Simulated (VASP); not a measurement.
# Cd3Pd (Pm-3m) in VASP: notebook, part 2 of 2

VASP 6.6.1.

## 4. Single point, r2SCAN+D3(BJ)

This run uses another cell than the first one, of 18.14 Å³/atom.

The input, POSCAR:

```
Cd3Pd
1.0
    4.1707327604      0.0000000000      0.0000000000
    0.0000000000      4.1707327604      0.0000000000
    0.0000000000      0.0000000000      4.1707327604
Cd Pd
3 1
Direct
    0.0000000000      0.5000000000      0.5000000000
    0.5000000000      0.0000000000      0.5000000000
    0.5000000000      0.5000000000      0.0000000000
    0.0000000000      0.0000000000      0.0000000000
```

The input, INCAR.step1:

```
SYSTEM = Cd3Pd
ALGO = Normal ; EDIFF = 1E-4
ENCUT = 520 ; GGA = PE
ISMEAR = -1 ; LASPH = .TRUE.
LCHARG = .FALSE. ; LREAL = .FALSE.
LWAVE = .TRUE. ; NBANDS = 31
NELM = 80 ; PREC = Accurate
SIGMA = 0.1
```

The input, INCAR.step2:

```
SYSTEM = Cd3Pd
ALGO = Normal ; EDIFF = 1E-7
ENCUT = 520 ; ISIF = 2
ISMEAR = -1 ; ISTART = 1
IVDW = 12 ; LASPH = .TRUE.
LCHARG = .FALSE. ; LMIXTAU = .TRUE.
LREAL = .FALSE. ; LWAVE = .FALSE.
METAGGA = R2SCAN ; NBANDS = 31
NELM = 80 ; PREC = Accurate
SIGMA = 0.1 ; VDW_A1 = 0.49484001
VDW_A2 = 5.73083694 ; VDW_S6 = 1.0
VDW_S8 = 0.78981345
```

The input, KPOINTS:

```
k-points
0
G
  6 6 6
  0 0 0
```

Potentials or basis: VASP PAW PBE potentials, release 64 (Cd, Pd).

On the command line:

```sh
> cat potpaw_PBE.64/Cd/POTCAR potpaw_PBE.64/Pd/POTCAR > POTCAR
> cp INCAR.step1 INCAR
> mpirun -np 1 vasp_std > vasp.out
> cp INCAR.step2 INCAR
> mpirun -np 1 vasp_std > vasp.out
```

OUTCAR:

```text
SYSTEM = Cd3Pd
   EDIFF = 1E-7
   ENCUT = 520
   ISIF = 2
   ISMEAR = -1
   ISTART = 1
   IVDW = 12
   LASPH = .TRUE.
   LREAL = .FALSE.
   METAGGA = R2SCAN
   NELM = 80
   PREC = Accurate
 IVDW          = 12

 ion  position               nearest neighbor table
   1  0.000  0.500  0.500-   2 2.95   3 2.95   4 2.95   3 2.95   4 2.95   2 2.95   4 2.95   4 2.95
                             2 2.95   3 2.95   3 2.95   2 2.95
   2  0.500  0.000  0.500-   1 2.95   3 2.95   4 2.95   3 2.95   4 2.95   1 2.95   3 2.95   3 2.95
                             1 2.95   4 2.95   4 2.95   1 2.95
   3  0.500  0.500  0.000-   1 2.95   2 2.95   4 2.95   1 2.95   2 2.95   2 2.95   4 2.95   2 2.95
                             1 2.95   4 2.95   1 2.95   4 2.95
   4  0.000  0.000  0.000-   1 2.95   2 2.95   3 2.95   1 2.95   2 2.95   1 2.95   3 2.95   1 2.95
                             2 2.95   3 2.95   2 2.95   3 2.95

  LATTYP: Found a simple cubic cell.
 ALAT       =     4.1707327604

  Lattice vectors:

 A1 = (   4.1707327604,   0.0000000000,   0.0000000000)
 A2 = (   0.0000000000,   4.1707327604,   0.0000000000)
 A3 = (   0.0000000000,   0.0000000000,   4.1707327604)

Analysis of symmetry for initial positions (statically):
=====================================================================
 Subroutine PRICEL returns:
 Original cell was already a primitive cell.

 Routine SETGRP: Setting up the symmetry group for a
 simple cubic supercell.

 Subroutine GETGRP returns: Found 48 space group operations
 (whereof 48 operations were pure point group operations)
 out of a pool of 48 trial point group operations.

The static configuration has the point symmetry O_h .

Analysis of symmetry for dynamics (positions and initial velocities):
=====================================================================
 Subroutine PRICEL returns:
 Original cell was already a primitive cell.

 Routine SETGRP: Setting up the symmetry group for a
 simple cubic supercell.
[... 121 lines left out ...]
   IALGO  =     38    algorithm
   IMIX   =      4    mixing-type and parameters
     AMIX     =   0.40;   BMIX     =  1.00
     AMIX_MAG =   1.60;   BMIX_MAG =  1.00
  volume/ion in A,a.u.               =      18.14       122.40
  Fermi-wavevector in a.u.,A,eV,Ry     =   1.406420  2.657749 26.912564  1.978018
  Thomas-Fermi vector in A             =   2.528782
   LORBIT       =      0    0 simple, 1 ext, 2 COOP (PROOUT), +10 PAW based schemes
   METAGGA = R2SCAN    functional components
   LHFCALC =     F    Hartree Fock is set to
   AEXX    =    0.0000 exact exchange contribution
   IVDW    =    12    specifies the selected vdW correction
   LEPSILON=     F    determine dielectric tensor
   LRPA    =     F    only Hartree local field effects (RPA)
 non-spin polarized calculation
  energy-cutoff  :      520.00
  volume of cell :       72.55
 maximum number of plane-waves:      1980
 NGX is ok and might be reduce to    32
   NGX = 15   NGY = 15   NGZ = 15

 number of electron      46.0000040 magnetization

 Free energy of the ion-electron system (eV)
  ---------------------------------------------------
  ext. energy  EPLUGINS =         0.00000000
  ---------------------------------------------------
  free energy    TOTEN  =       -84.21815597 eV

  energy without entropy =      -84.19246807  energy(sigma->0) =      -84.20531202

 E-fermi :   4.8921     XC(G=0): -12.8661

 val. band max:        4.6077149451   @ k =   0.0000   0.0000   0.0000
 cond. band min:       4.9898921978   @ k =   0.3333   0.1667   0.0000
 fundamental gap:      0.3821772527
 Fermi energy:         4.8921155719

 k-point     1 :       0.0000    0.0000    0.0000
  band No.  band energies     occupation
      1      -5.9540      2.00000
      2      -5.6448      2.00000
      3      -5.6448      2.00000
      4      -5.6448      2.00000
      5      -5.2727      2.00000
      6      -5.2727      2.00000
[... 669 lines left out ...]
     30      19.7591      0.00000
     31      19.7591      0.00000

------------------------ aborting loop because EDIFF is reached ----------------------------------------

 Edisp (eV)   -1.00884

 E8    (eV) :    -0.3537

  FORCE on cell =-STRESS in cart. coord.  units (eV):
  Direction    XX          YY          ZZ          XY          YZ          ZX
  --------------------------------------------------------------------------------------
  -------------------------------------------------------------------------------------
  Total       0.31369     0.31369     0.31369     0.00000     0.00000     0.00000
  in kB       6.92750     6.92750     6.92750     0.00000     0.00000     0.00000
  external pressure =        6.93 kB  Pullay stress =        0.00 kB

 VOLUME and BASIS-vectors are now :
 -----------------------------------------------------------------------------
  energy-cutoff  :      520.00
  volume of cell :       72.55
      direct lattice vectors                 reciprocal lattice vectors
     4.170732760  0.000000000  0.000000000     0.239766021  0.000000000  0.000000000
     0.000000000  4.170732760  0.000000000     0.000000000  0.239766021  0.000000000
     0.000000000  0.000000000  4.170732760     0.000000000  0.000000000  0.239766021

 POSITION                                       TOTAL-FORCE (eV/Angst)
 -----------------------------------------------------------------------------------
      0.00000      2.08537      2.08537         0.000000      0.000000      0.000000
      2.08537      0.00000      2.08537         0.000000      0.000000      0.000000
      2.08537      2.08537      0.00000         0.000000      0.000000      0.000000
      0.00000      0.00000      0.00000         0.000000      0.000000      0.000000
 -----------------------------------------------------------------------------------
    total drift:                                0.000000     -0.000000     -0.000000

  FREE ENERGIE OF THE ION-ELECTRON SYSTEM (eV)
  ---------------------------------------------------
  free  energy   TOTEN  =       -85.2269922688 eV

  energy  without entropy=      -85.2013043697  energy(sigma->0) =      -85.21414832
```

OUTCAR.step1:

```text
SYSTEM = Cd3Pd
   EDIFF = 1E-4
   ENCUT = 520
   GGA = PE
   ISMEAR = -1
   LASPH = .TRUE.
[... 905 lines left out ...]
      2.08537      0.00000      2.08537         0.000000      0.000000      0.000000
      2.08537      2.08537      0.00000         0.000000      0.000000      0.000000
      0.00000      0.00000      0.00000         0.000000      0.000000      0.000000
 -----------------------------------------------------------------------------------
    total drift:                                0.000000     -0.000000     -0.000000

  FREE ENERGIE OF THE ION-ELECTRON SYSTEM (eV)
  ---------------------------------------------------
  free  energy   TOTEN  =        -8.2545177988 eV

  energy  without entropy=       -8.2265687692  energy(sigma->0) =       -8.24054328
```

Run time: 4.4 min. Hardware: 1 thread of AMD EPYC 7R13, shared host; peak memory 0.18 GiB.

What came out:

```yaml
Free_energy: -85.2270 eV
Pressure: 0.7 GPa
Band_gap_on_the_k_mesh: zero (bands 23 and 24 overlap by 5.52 eV)
Dispersion_energy_per_atom: -0.252 eV
```

Levels at points of the mesh, in eV from the Fermi level:
| k point | band 20 | band 21 | band 22 | band 23 | band 24 | band 25 | band 26 | band 27 |
| --- | --- | --- | --- | --- | --- | --- | --- | --- |
| (0.00, 0.00, 0.00) | -2.37 | -2.37 | -0.28 | -0.28 | -0.28 | 4.02 | 4.02 | 4.42 |
| (0.50, 0.00, 0.00) | -3.17 | -2.45 | -2.41 | 3.67 | 3.67 | 3.79 | 3.88 | 3.88 |
| (0.50, 0.50, 0.00) | -3.04 | -3.04 | -2.53 | -1.40 | -1.23 | 5.77 | 6.57 | 6.88 |
| (0.50, 0.50, 0.50) | -2.34 | -2.34 | -1.86 | -1.86 | -1.86 | 1.10 | 1.10 | 1.10 |

Caveat: three body term missing; the PAW data sets were made with another functional, which shifts forces and pressure a little.

## 5. Single point, r2SCAN+D3(BJ)

This run uses another cell than the first one, of 18.63 Å³/atom.

The input, POSCAR:

```
Cd3Pd
1.0
    4.2084790000      0.0000000000      0.0000000000
    0.0000000000      4.2084790000      0.0000000000
    0.0000000000      0.0000000000      4.2084790000
Cd Pd
3 1
Direct
    0.0000000000      0.5000000000      0.5000000000
    0.5000000000      0.0000000000      0.5000000000
    0.5000000000      0.5000000000      0.0000000000
    0.0000000000      0.0000000000      0.0000000000
```

The input, INCAR.step1:

```
PREC     = Accurate       # precision mode
ENCUT    = 520            # plane-wave cutoff, eV
ISMEAR   = -1             # smearing method
SIGMA    = 0.1            # smearing width, eV
LREAL    = F              # projectors in reciprocal space
LASPH    = T              # aspherical terms in the spheres
NELM     = 100            # most SCF steps
NBANDS   = 31             # bands
GGA      = PE             # functional
ALGO     = Normal         # electronic algorithm
EDIFF    = 1E-4           # SCF threshold, eV
LWAVE    = T              # write WAVECAR
LCHARG   = F              # write CHGCAR
```

The input, INCAR.step2:

```
PREC     = Accurate       # precision mode
ENCUT    = 520            # plane-wave cutoff, eV
EDIFF    = 1E-6           # SCF threshold, eV
ISMEAR   = -1             # smearing method
SIGMA    = 0.1            # smearing width, eV
LREAL    = F              # projectors in reciprocal space
LASPH    = T              # aspherical terms in the spheres
NELM     = 100            # most SCF steps
ALGO     = Normal         # electronic algorithm
ISIF     = 2              # what is computed and relaxed
LWAVE    = F              # write WAVECAR
LCHARG   = T              # write CHGCAR
METAGGA  = R2SCAN         # meta-GGA
LMIXTAU  = T            
IVDW     = 12             # dispersion correction
VDW_S6   = 1.0          
VDW_S8   = 0.78981345   
VDW_A1   = 0.49484001   
VDW_A2   = 5.73083694   
LELF     = T              # ELF
LVHAR    = T            
NBANDS   = 31             # bands
ISTART   = 1
```

The input, KPOINTS:

```
regular mesh
0
Gamma
  6 6 6
```

On the command line:

```sh
> cat potpaw_PBE.64/Cd/POTCAR potpaw_PBE.64/Pd/POTCAR > POTCAR
> cp INCAR.step1 INCAR
> mpirun -np 1 vasp_std > vasp.out
> cp INCAR.step2 INCAR
> mpirun -np 1 vasp_std > vasp.out
```

Run time: 4.1 min. Hardware: 1 thread of AMD EPYC 7R13, shared host; peak memory 0.18 GiB.

It converged, with:

```
Free energy                : -85.2186 eV
Pressure                   : -2.0 GPa
Band gap on the k mesh     : zero (bands 23 and 24 overlap by 5.35 eV)
Dispersion energy per atom : -0.245 eV
```

Levels at points of the mesh, in eV from the Fermi level:
```
           k point  band 20  band 21  band 22  band 23  band 24  band 25  band 26  band 27
(0.00, 0.00, 0.00)    -2.31    -2.31    -0.22    -0.22    -0.22     3.84     3.84     4.30
(0.50, 0.00, 0.00)    -3.07    -2.37    -2.35     3.60     3.60     3.64     3.83     3.83
(0.50, 0.50, 0.00)    -2.94    -2.94    -2.45    -1.38    -1.21     5.66     6.41     6.74
(0.50, 0.50, 0.50)    -2.28    -2.28    -1.75    -1.75    -1.75     1.01     1.01     1.01
```

Caveat: three body term missing; the PAW data sets were made with another functional, which shifts forces and pressure a little.

## 6. Summary

| cell | gap on the mesh (eV) | pressure (GPa) |
| --- | --- | --- |
| a = 4.093 Å, 4 atoms | none | 7.8 |
| a = 4.132 Å, 4 atoms | none | 3.9 |
| a = 4.171 Å, 4 atoms | none | 0.7 |
| a = 4.208 Å, 4 atoms | none | -2.0 |

Alike in all rows: task single point; level r2SCAN+D3(BJ); potentials or basis VASP PAW PBE potentials, release 64 (Cd, Pd); no spin polarisation; k mesh 6 × 6 × 6; cutoff (eV) 520; smearing fermi-dirac 0.1 eV.

Caveats: three body term missing; the PAW data sets were made with another functional, which shifts forces and pressure a little; the cell stands under pressure (at least some runs).

Absolute energies hang on the potentials; compare differences alone.

The gap in the log of VASP goes by the Fermi energy; the results here count the filled bands.